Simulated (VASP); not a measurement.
# C: thermal expansion

C, Fd-3m (no. 227), 216 atoms in the cell. PBE, molecular dynamics; PAW potentials C (PBE set).

Ensemble: NpT; Forces from: machine-learned force field; Force field trained on: 24 atoms, 3x3x2 mesh; Temperatures (K): 125, 250, 375, 500.

## Input

INCAR.step1:
```
SYSTEM = C
ML_LMLFF = .TRUE.
ML_MODE = run
IBRION = 0
ISYM = 0
ML_OUTBLOCK = 10
TEBEG = 125
TEEND = 125
MDALGO = 3
ISIF = 3
LANGEVIN_GAMMA = 5
LANGEVIN_GAMMA_L = 5
PMASS = 500
NSW = 15000
POTIM = 1.0
RANDOM_SEED = 989405 0 0
```

INCAR.step2, as INCAR.step1 but for:
```
- TEBEG = 125
- TEEND = 125
+ TEBEG = 250
+ TEEND = 250
```

INCAR.step3 to INCAR.step4 change the same tags again: TEBEG = 375, 500; TEEND = 375, 500.

KPOINTS:
```
k-points
0
Gamma
  1 1 1
```

POSCAR.step1:
```
C
1.0
   10.7002200000      0.0000000000      0.0000000000
    0.0000000000     10.7002200000      0.0000000000
    0.0000000000      0.0000000000     10.7002200000
C
216
Direct
    0.0833333333      0.0833333333      0.0833333333
    0.0833333333      0.0833333333      0.4166666667
    0.0833333333      0.0833333333      0.7500000000
    0.0833333333      0.4166666667      0.0833333333
    0.0833333333      0.4166666667      0.4166666667
    0.0833333333      0.4166666667      0.7500000000
    0.0833333333      0.7500000000      0.0833333333
    0.0833333333      0.7500000000      0.4166666667
    0.0833333333      0.7500000000      0.7500000000
    0.4166666667      0.0833333333      0.0833333333
    0.4166666667      0.0833333333      0.4166666667
    0.4166666667      0.0833333333      0.7500000000
    0.4166666667      0.4166666667      0.0833333333
    0.4166666667      0.4166666667      0.4166666667
    0.4166666667      0.4166666667      0.7500000000
    0.4166666667      0.7500000000      0.0833333333
    0.4166666667      0.7500000000      0.4166666667
    0.4166666667      0.7500000000      0.7500000000
    0.7500000000      0.0833333333      0.0833333333
    0.7500000000      0.0833333333      0.4166666667
    0.7500000000      0.0833333333      0.7500000000
    0.7500000000      0.4166666667      0.0833333333
    0.7500000000      0.4166666667      0.4166666667
    0.7500000000      0.4166666667      0.7500000000
    0.7500000000      0.7500000000      0.0833333333
    0.7500000000      0.7500000000      0.4166666667
    0.7500000000      0.7500000000      0.7500000000
    0.1666666667      0.0000000000      0.1666666667
    0.1666666667      0.0000000000      0.5000000000
    0.1666666667      0.0000000000      0.8333333333
    0.1666666667      0.3333333333      0.1666666667
    0.1666666667      0.3333333333      0.5000000000
    0.1666666667      0.3333333333      0.8333333333
    0.1666666667      0.6666666667      0.1666666667
    0.1666666667      0.6666666667      0.5000000000
    0.1666666667      0.6666666667      0.8333333333
    0.5000000000      0.0000000000      0.1666666667
    0.5000000000      0.0000000000      0.5000000000
    0.5000000000      0.0000000000      0.8333333333
    0.5000000000      0.3333333333      0.1666666667
    0.5000000000      0.3333333333      0.5000000000
    0.5000000000      0.3333333333      0.8333333333
    0.5000000000      0.6666666667      0.1666666667
    0.5000000000      0.6666666667      0.5000000000
    0.5000000000      0.6666666667      0.8333333333
    0.8333333333      0.0000000000      0.1666666667
    0.8333333333      0.0000000000      0.5000000000
    0.8333333333      0.0000000000      0.8333333333
    0.8333333333      0.3333333333      0.1666666667
    0.8333333333      0.3333333333      0.5000000000
    0.8333333333      0.3333333333      0.8333333333
    0.8333333333      0.6666666667      0.1666666667
    0.8333333333      0.6666666667      0.5000000000
    0.8333333333      0.6666666667      0.8333333333
    0.0833333333      0.2500000000      0.2500000000
    0.0833333333      0.2500000000      0.5833333333
    0.0833333333      0.2500000000      0.9166666667
    0.0833333333      0.5833333333      0.2500000000
    0.0833333333      0.5833333333      0.5833333333
    0.0833333333      0.5833333333      0.9166666667
    0.0833333333      0.9166666667      0.2500000000
    0.0833333333      0.9166666667      0.5833333333
    0.0833333333      0.9166666667      0.9166666667
    0.4166666667      0.2500000000      0.2500000000
    0.4166666667      0.2500000000      0.5833333333
    0.4166666667      0.2500000000      0.9166666667
    0.4166666667      0.5833333333      0.2500000000
    0.4166666667      0.5833333333      0.5833333333
    0.4166666667      0.5833333333      0.9166666667
[... 95 lines left out ...]
    0.2500000000      0.2500000000      0.7500000000
    0.2500000000      0.5833333333      0.0833333333
    0.2500000000      0.5833333333      0.4166666667
    0.2500000000      0.5833333333      0.7500000000
    0.2500000000      0.9166666667      0.0833333333
    0.2500000000      0.9166666667      0.4166666667
    0.2500000000      0.9166666667      0.7500000000
    0.5833333333      0.2500000000      0.0833333333
    0.5833333333      0.2500000000      0.4166666667
    0.5833333333      0.2500000000      0.7500000000
    0.5833333333      0.5833333333      0.0833333333
    0.5833333333      0.5833333333      0.4166666667
    0.5833333333      0.5833333333      0.7500000000
    0.5833333333      0.9166666667      0.0833333333
    0.5833333333      0.9166666667      0.4166666667
    0.5833333333      0.9166666667      0.7500000000
    0.9166666667      0.2500000000      0.0833333333
    0.9166666667      0.2500000000      0.4166666667
    0.9166666667      0.2500000000      0.7500000000
    0.9166666667      0.5833333333      0.0833333333
    0.9166666667      0.5833333333      0.4166666667
    0.9166666667      0.5833333333      0.7500000000
    0.9166666667      0.9166666667      0.0833333333
    0.9166666667      0.9166666667      0.4166666667
    0.9166666667      0.9166666667      0.7500000000
    0.0000000000      0.1666666667      0.1666666667
    0.0000000000      0.1666666667      0.5000000000
    0.0000000000      0.1666666667      0.8333333333
    0.0000000000      0.5000000000      0.1666666667
    0.0000000000      0.5000000000      0.5000000000
    0.0000000000      0.5000000000      0.8333333333
    0.0000000000      0.8333333333      0.1666666667
    0.0000000000      0.8333333333      0.5000000000
    0.0000000000      0.8333333333      0.8333333333
    0.3333333333      0.1666666667      0.1666666667
    0.3333333333      0.1666666667      0.5000000000
    0.3333333333      0.1666666667      0.8333333333
    0.3333333333      0.5000000000      0.1666666667
    0.3333333333      0.5000000000      0.5000000000
    0.3333333333      0.5000000000      0.8333333333
    0.3333333333      0.8333333333      0.1666666667
    0.3333333333      0.8333333333      0.5000000000
    0.3333333333      0.8333333333      0.8333333333
    0.6666666667      0.1666666667      0.1666666667
    0.6666666667      0.1666666667      0.5000000000
    0.6666666667      0.1666666667      0.8333333333
    0.6666666667      0.5000000000      0.1666666667
    0.6666666667      0.5000000000      0.5000000000
    0.6666666667      0.5000000000      0.8333333333
    0.6666666667      0.8333333333      0.1666666667
    0.6666666667      0.8333333333      0.5000000000
    0.6666666667      0.8333333333      0.8333333333
```

Commands (each step's output is kept before the next begins):
```
cat potpaw_PBE.64/C/POTCAR > POTCAR
cp ../ML_FF ML_FF
cp INCAR.step1 INCAR
cp POSCAR.step1 POSCAR
mpirun -np 8 vasp_std > vasp.out
cp CONTCAR POSCAR
cp ../ML_FF ML_FF
cp INCAR.step2 INCAR
mpirun -np 8 vasp_std > vasp.out
cp CONTCAR POSCAR
cp ../ML_FF ML_FF
cp INCAR.step3 INCAR
mpirun -np 8 vasp_std > vasp.out
cp CONTCAR POSCAR
cp ../ML_FF ML_FF
cp INCAR.step4 INCAR
mpirun -np 8 vasp_std > vasp.out
```

## Result

- Volume expansion (1/K): 0.0000149
- Heat capacity at constant pressure (kB/atom): 3.06

Averages by temperature:

| Temperature (K) | Volume (Å³/atom) | ± (Å³/atom) | Enthalpy less the first (meV/atom) | Mean square amplitude (Å²) | State |
|---|---|---|---|---|---|
| 125 | 5.716 | 0.000 | 0.0 | 0.0011 | solid |
| 250 | 5.726 | 0.000 | 32.7 | 0.0022 | solid |
| 375 | 5.737 | 0.000 | 65.6 | 0.0033 | solid |
| 500 | 5.748 | 0.001 | 98.8 | 0.0044 | solid |

REPORT:
```
MDALGO =   3
        LANGEVIN_GAMMA =     5.000
      LANGEVIN_GAMMA_L =     5.000
               SCALING =       0
                 CNEXP =     9.000   14.000
                 PMASS =   500.00000
   LATTICE_CONSTRAINTS =   T T T (X,Y,Z) = 9 degree(s) of freedom
           RANDOM_SEED =            989405                0                0

   original number of atomic DOF:        648
   number of independent constraints:      0
   number of active DOF:                 648

  Atomic velocities initialized by STEP_tb

  Lattice velocities initialized by STEP_tb

========================================
         MD step No.      10
========================================

   p_b>      0.000    -13.446      9.080     -4.366

   t_b>    500.000    369.032   1535.943    385.017

  >Energies
                    E_tot             E_pot             E_kin               EPS                ES
   e_b>   -0.19379487E+04   -0.19488478E+04    0.10899113E+02    0.00000000E+00    0.00000000E+00

           RANDOM_SEED =            989405            14454                0

[... steps left out ...]

========================================
         MD step No.   15000
========================================

   p_b>      0.000    -19.640     11.129     -8.510

   t_b>    500.000    459.741   1496.469    473.942

  >Energies
                    E_tot             E_pot             E_kin               EPS                ES
   e_b>   -0.19350661E+04   -0.19484825E+04    0.13416414E+02    0.00000000E+00    0.00000000E+00

           RANDOM_SEED =            989405           711315               19
```

REPORT.step1:
```
MDALGO =   3
        LANGEVIN_GAMMA =     5.000
      LANGEVIN_GAMMA_L =     5.000
               SCALING =       0
                 CNEXP =     9.000   14.000
                 PMASS =   500.00000
   LATTICE_CONSTRAINTS =   T T T (X,Y,Z) = 9 degree(s) of freedom
           RANDOM_SEED =            989405                0                0

   original number of atomic DOF:        648
   number of independent constraints:      0
   number of active DOF:                 648

  Atomic velocities initialized by STEP_tb

  Lattice velocities initialized by STEP_tb

========================================
         MD step No.      10
========================================

   p_b>      0.000     25.709      0.533     26.242

   t_b>    125.000     24.945    395.443     30.020

  >Energies
                    E_tot             E_pot             E_kin               EPS                ES
   e_b>   -0.19594777E+04   -0.19603275E+04    0.84980941E+00    0.00000000E+00    0.00000000E+00

           RANDOM_SEED =            989405            14454                0

[... steps left out ...]

========================================
         MD step No.   15000
========================================

   p_b>      0.000     -6.792      2.840     -3.952

   t_b>    125.000    116.427    401.656    120.335

  >Energies
                    E_tot             E_pot             E_kin               EPS                ES
   e_b>   -0.19562659E+04   -0.19596724E+04    0.34064462E+01    0.00000000E+00    0.00000000E+00

           RANDOM_SEED =            989405           711315               19
```

REPORT.step2:
```
MDALGO =   3
        LANGEVIN_GAMMA =     5.000
      LANGEVIN_GAMMA_L =     5.000
               SCALING =       0
                 CNEXP =     9.000   14.000
                 PMASS =   500.00000
   LATTICE_CONSTRAINTS =   T T T (X,Y,Z) = 9 degree(s) of freedom
           RANDOM_SEED =            989405                0                0

   original number of atomic DOF:        648
   number of independent constraints:      0
   number of active DOF:                 648

  Atomic velocities initialized by STEP_tb

  Lattice velocities initialized by STEP_tb

========================================
         MD step No.      10
========================================

   p_b>      0.000     -5.044      3.252     -1.792

   t_b>    250.000    133.444    737.413    141.718

  >Energies
                    E_tot             E_pot             E_kin               EPS                ES
   e_b>   -0.19524362E+04   -0.19564480E+04    0.40117562E+01    0.00000000E+00    0.00000000E+00

           RANDOM_SEED =            989405            14454                0

[... steps left out ...]

========================================
         MD step No.   15000
========================================

   p_b>      0.000    -11.455      5.618     -5.837

   t_b>    250.000    230.823    777.173    238.308

  >Energies
                    E_tot             E_pot             E_kin               EPS                ES
   e_b>   -0.19492152E+04   -0.19559612E+04    0.67460407E+01    0.00000000E+00    0.00000000E+00

           RANDOM_SEED =            989405           711315               19
```

REPORT.step3:
```
MDALGO =   3
        LANGEVIN_GAMMA =     5.000
      LANGEVIN_GAMMA_L =     5.000
               SCALING =       0
                 CNEXP =     9.000   14.000
                 PMASS =   500.00000
   LATTICE_CONSTRAINTS =   T T T (X,Y,Z) = 9 degree(s) of freedom
           RANDOM_SEED =            989405                0                0

   original number of atomic DOF:        648
   number of independent constraints:      0
   number of active DOF:                 648

  Atomic velocities initialized by STEP_tb

  Lattice velocities initialized by STEP_tb

========================================
         MD step No.      10
========================================

   p_b>      0.000     -9.507      6.173     -3.334

   t_b>    375.000    251.449   1134.520    263.546

  >Energies
                    E_tot             E_pot             E_kin               EPS                ES
   e_b>   -0.19452195E+04   -0.19526799E+04    0.74604847E+01    0.00000000E+00    0.00000000E+00

           RANDOM_SEED =            989405            14454                0

[... steps left out ...]

========================================
         MD step No.   15000
========================================

   p_b>      0.000    -15.672      8.369     -7.303

   t_b>    375.000    344.708   1139.553    355.596

  >Energies
                    E_tot             E_pot             E_kin               EPS                ES
   e_b>   -0.19421171E+04   -0.19521834E+04    0.10066264E+02    0.00000000E+00    0.00000000E+00

           RANDOM_SEED =            989405           711315               19
```

OSZICAR:
```
10 T=   385. E= -.19379487E+04 F= -.19488478E+04 E0= -.19488478E+04  EK= 0.10899E+02 SP= 0.00E+00 SK= 0.00E+00
     20 T=   466. E= -.19380604E+04 F= -.19512482E+04 E0= -.19512482E+04  EK= 0.13188E+02 SP= 0.00E+00 SK= 0.00E+00
     30 T=   431. E= -.19385074E+04 F= -.19507047E+04 E0= -.19507047E+04  EK= 0.12197E+02 SP= 0.00E+00 SK= 0.00E+00
     40 T=   442. E= -.19386794E+04 F= -.19512017E+04 E0= -.19512017E+04  EK= 0.12522E+02 SP= 0.00E+00 SK= 0.00E+00
     50 T=   387. E= -.19390370E+04 F= -.19499932E+04 E0= -.19499932E+04  EK= 0.10956E+02 SP= 0.00E+00 SK= 0.00E+00
     60 T=   392. E= -.19388723E+04 F= -.19499650E+04 E0= -.19499650E+04  EK= 0.11093E+02 SP= 0.00E+00 SK= 0.00E+00
     70 T=   451. E= -.19389606E+04 F= -.19517372E+04 E0= -.19517372E+04  EK= 0.12777E+02 SP= 0.00E+00 SK= 0.00E+00
     80 T=   423. E= -.19385785E+04 F= -.19505471E+04 E0= -.19505471E+04  EK= 0.11969E+02 SP= 0.00E+00 SK= 0.00E+00
     90 T=   436. E= -.19384474E+04 F= -.19508019E+04 E0= -.19508019E+04  EK= 0.12354E+02 SP= 0.00E+00 SK= 0.00E+00
    100 T=   449. E= -.19376113E+04 F= -.19503329E+04 E0= -.19503329E+04  EK= 0.12722E+02 SP= 0.00E+00 SK= 0.00E+00
[... left out ...]
  12690 T=   498. E= -.19355119E+04 F= -.19496143E+04 E0= -.19496143E+04  EK= 0.14102E+02 SP= 0.00E+00 SK= 0.00E+00
  13080 T=   513. E= -.19342380E+04 F= -.19487585E+04 E0= -.19487585E+04  EK= 0.14521E+02 SP= 0.00E+00 SK= 0.00E+00
  13460 T=   510. E= -.19351211E+04 F= -.19495606E+04 E0= -.19495606E+04  EK= 0.14440E+02 SP= 0.00E+00 SK= 0.00E+00
  13850 T=   496. E= -.19354452E+04 F= -.19494933E+04 E0= -.19494933E+04  EK= 0.14048E+02 SP= 0.00E+00 SK= 0.00E+00
  14230 T=   519. E= -.19352529E+04 F= -.19499425E+04 E0= -.19499425E+04  EK= 0.14690E+02 SP= 0.00E+00 SK= 0.00E+00
  14620 T=   504. E= -.19351739E+04 F= -.19494309E+04 E0= -.19494309E+04  EK= 0.14257E+02 SP= 0.00E+00 SK= 0.00E+00
  15000 T=   474. E= -.19350661E+04 F= -.19484825E+04 E0= -.19484825E+04  EK= 0.13416E+02 SP= 0.00E+00 SK= 0.00E+00
```

OSZICAR.step1:
```
10 T=    30. E= -.19594777E+04 F= -.19603275E+04 E0= -.19603275E+04  EK= 0.84981E+00 SP= 0.00E+00 SK= 0.00E+00
     20 T=    60. E= -.19594271E+04 F= -.19611123E+04 E0= -.19611123E+04  EK= 0.16852E+01 SP= 0.00E+00 SK= 0.00E+00
     30 T=    83. E= -.19594053E+04 F= -.19617536E+04 E0= -.19617536E+04  EK= 0.23483E+01 SP= 0.00E+00 SK= 0.00E+00
     40 T=    74. E= -.19592869E+04 F= -.19613693E+04 E0= -.19613693E+04  EK= 0.20823E+01 SP= 0.00E+00 SK= 0.00E+00
     50 T=    59. E= -.19592326E+04 F= -.19609075E+04 E0= -.19609075E+04  EK= 0.16749E+01 SP= 0.00E+00 SK= 0.00E+00
     60 T=    61. E= -.19591521E+04 F= -.19608760E+04 E0= -.19608760E+04  EK= 0.17239E+01 SP= 0.00E+00 SK= 0.00E+00
     70 T=    85. E= -.19590843E+04 F= -.19614958E+04 E0= -.19614958E+04  EK= 0.24115E+01 SP= 0.00E+00 SK= 0.00E+00
     80 T=    74. E= -.19588488E+04 F= -.19609427E+04 E0= -.19609427E+04  EK= 0.20938E+01 SP= 0.00E+00 SK= 0.00E+00
     90 T=    76. E= -.19587417E+04 F= -.19608815E+04 E0= -.19608815E+04  EK= 0.21398E+01 SP= 0.00E+00 SK= 0.00E+00
    100 T=    86. E= -.19584800E+04 F= -.19609060E+04 E0= -.19609060E+04  EK= 0.24260E+01 SP= 0.00E+00 SK= 0.00E+00
[... left out ...]
  12690 T=   130. E= -.19560411E+04 F= -.19597256E+04 E0= -.19597256E+04  EK= 0.36845E+01 SP= 0.00E+00 SK= 0.00E+00
  13080 T=   121. E= -.19558761E+04 F= -.19592969E+04 E0= -.19592969E+04  EK= 0.34208E+01 SP= 0.00E+00 SK= 0.00E+00
  13460 T=   124. E= -.19564405E+04 F= -.19599543E+04 E0= -.19599543E+04  EK= 0.35138E+01 SP= 0.00E+00 SK= 0.00E+00
  13850 T=   131. E= -.19563408E+04 F= -.19600617E+04 E0= -.19600617E+04  EK= 0.37209E+01 SP= 0.00E+00 SK= 0.00E+00
  14230 T=   129. E= -.19561995E+04 F= -.19598407E+04 E0= -.19598407E+04  EK= 0.36412E+01 SP= 0.00E+00 SK= 0.00E+00
  14620 T=   131. E= -.19560788E+04 F= -.19597908E+04 E0= -.19597908E+04  EK= 0.37120E+01 SP= 0.00E+00 SK= 0.00E+00
  15000 T=   120. E= -.19562659E+04 F= -.19596724E+04 E0= -.19596724E+04  EK= 0.34064E+01 SP= 0.00E+00 SK= 0.00E+00
```

OSZICAR.step2:
```
10 T=   142. E= -.19524362E+04 F= -.19564480E+04 E0= -.19564480E+04  EK= 0.40118E+01 SP= 0.00E+00 SK= 0.00E+00
     20 T=   199. E= -.19524066E+04 F= -.19580525E+04 E0= -.19580525E+04  EK= 0.56459E+01 SP= 0.00E+00 SK= 0.00E+00
     30 T=   195. E= -.19525777E+04 F= -.19580986E+04 E0= -.19580986E+04  EK= 0.55209E+01 SP= 0.00E+00 SK= 0.00E+00
     40 T=   197. E= -.19525400E+04 F= -.19581177E+04 E0= -.19581177E+04  EK= 0.55777E+01 SP= 0.00E+00 SK= 0.00E+00
     50 T=   168. E= -.19526214E+04 F= -.19573661E+04 E0= -.19573661E+04  EK= 0.47447E+01 SP= 0.00E+00 SK= 0.00E+00
     60 T=   167. E= -.19525331E+04 F= -.19572574E+04 E0= -.19572574E+04  EK= 0.47243E+01 SP= 0.00E+00 SK= 0.00E+00
     70 T=   208. E= -.19525747E+04 F= -.19584625E+04 E0= -.19584625E+04  EK= 0.58878E+01 SP= 0.00E+00 SK= 0.00E+00
     80 T=   187. E= -.19523065E+04 F= -.19576025E+04 E0= -.19576025E+04  EK= 0.52960E+01 SP= 0.00E+00 SK= 0.00E+00
     90 T=   195. E= -.19522219E+04 F= -.19577359E+04 E0= -.19577359E+04  EK= 0.55141E+01 SP= 0.00E+00 SK= 0.00E+00
    100 T=   201. E= -.19517350E+04 F= -.19574292E+04 E0= -.19574292E+04  EK= 0.56942E+01 SP= 0.00E+00 SK= 0.00E+00
[... left out ...]
  12690 T=   253. E= -.19491185E+04 F= -.19562675E+04 E0= -.19562675E+04  EK= 0.71490E+01 SP= 0.00E+00 SK= 0.00E+00
  13080 T=   245. E= -.19486753E+04 F= -.19556152E+04 E0= -.19556152E+04  EK= 0.69398E+01 SP= 0.00E+00 SK= 0.00E+00
  13460 T=   256. E= -.19495049E+04 F= -.19567558E+04 E0= -.19567558E+04  EK= 0.72509E+01 SP= 0.00E+00 SK= 0.00E+00
  13850 T=   257. E= -.19494990E+04 F= -.19567691E+04 E0= -.19567691E+04  EK= 0.72701E+01 SP= 0.00E+00 SK= 0.00E+00
  14230 T=   252. E= -.19493572E+04 F= -.19565025E+04 E0= -.19565025E+04  EK= 0.71453E+01 SP= 0.00E+00 SK= 0.00E+00
  14620 T=   259. E= -.19491161E+04 F= -.19564459E+04 E0= -.19564459E+04  EK= 0.73298E+01 SP= 0.00E+00 SK= 0.00E+00
  15000 T=   238. E= -.19492152E+04 F= -.19559612E+04 E0= -.19559612E+04  EK= 0.67460E+01 SP= 0.00E+00 SK= 0.00E+00
```

OSZICAR.step3:
```
10 T=   264. E= -.19452195E+04 F= -.19526799E+04 E0= -.19526799E+04  EK= 0.74605E+01 SP= 0.00E+00 SK= 0.00E+00
     20 T=   334. E= -.19452534E+04 F= -.19546978E+04 E0= -.19546978E+04  EK= 0.94443E+01 SP= 0.00E+00 SK= 0.00E+00
     30 T=   311. E= -.19455869E+04 F= -.19543859E+04 E0= -.19543859E+04  EK= 0.87989E+01 SP= 0.00E+00 SK= 0.00E+00
     40 T=   322. E= -.19456596E+04 F= -.19547626E+04 E0= -.19547626E+04  EK= 0.91030E+01 SP= 0.00E+00 SK= 0.00E+00
     50 T=   278. E= -.19458716E+04 F= -.19537449E+04 E0= -.19537449E+04  EK= 0.78732E+01 SP= 0.00E+00 SK= 0.00E+00
     60 T=   276. E= -.19457416E+04 F= -.19535627E+04 E0= -.19535627E+04  EK= 0.78211E+01 SP= 0.00E+00 SK= 0.00E+00
     70 T=   330. E= -.19458135E+04 F= -.19551543E+04 E0= -.19551543E+04  EK= 0.93408E+01 SP= 0.00E+00 SK= 0.00E+00
     80 T=   306. E= -.19454995E+04 F= -.19541584E+04 E0= -.19541584E+04  EK= 0.86589E+01 SP= 0.00E+00 SK= 0.00E+00
     90 T=   315. E= -.19454051E+04 F= -.19543162E+04 E0= -.19543162E+04  EK= 0.89111E+01 SP= 0.00E+00 SK= 0.00E+00
    100 T=   322. E= -.19447340E+04 F= -.19538425E+04 E0= -.19538425E+04  EK= 0.91085E+01 SP= 0.00E+00 SK= 0.00E+00
[... left out ...]
  12690 T=   375. E= -.19422824E+04 F= -.19529056E+04 E0= -.19529056E+04  EK= 0.10623E+02 SP= 0.00E+00 SK= 0.00E+00
  13080 T=   376. E= -.19414818E+04 F= -.19521288E+04 E0= -.19521288E+04  EK= 0.10647E+02 SP= 0.00E+00 SK= 0.00E+00
  13460 T=   390. E= -.19423657E+04 F= -.19534118E+04 E0= -.19534118E+04  EK= 0.11046E+02 SP= 0.00E+00 SK= 0.00E+00
  13850 T=   378. E= -.19425658E+04 F= -.19532626E+04 E0= -.19532626E+04  EK= 0.10697E+02 SP= 0.00E+00 SK= 0.00E+00
  14230 T=   380. E= -.19424826E+04 F= -.19532447E+04 E0= -.19532447E+04  EK= 0.10762E+02 SP= 0.00E+00 SK= 0.00E+00
  14620 T=   384. E= -.19421735E+04 F= -.19530502E+04 E0= -.19530502E+04  EK= 0.10877E+02 SP= 0.00E+00 SK= 0.00E+00
  15000 T=   356. E= -.19421171E+04 F= -.19521834E+04 E0= -.19521834E+04  EK= 0.10066E+02 SP= 0.00E+00 SK= 0.00E+00
```

Limits: the forces come from a machine-learned force field (ML_FF) trained on 24 atoms, 3x3x2 mesh in a run that isn't shown, not from a calculation at each step; the nuclei move classically, so the heat capacity stays near 3 kB and the expansion is too large well below the Debye temperature.

VASP 6.6.1 took 1062 s on 8 cores (Intel Xeon Platinum 8488C (Sapphire Rapids)), a shared host.
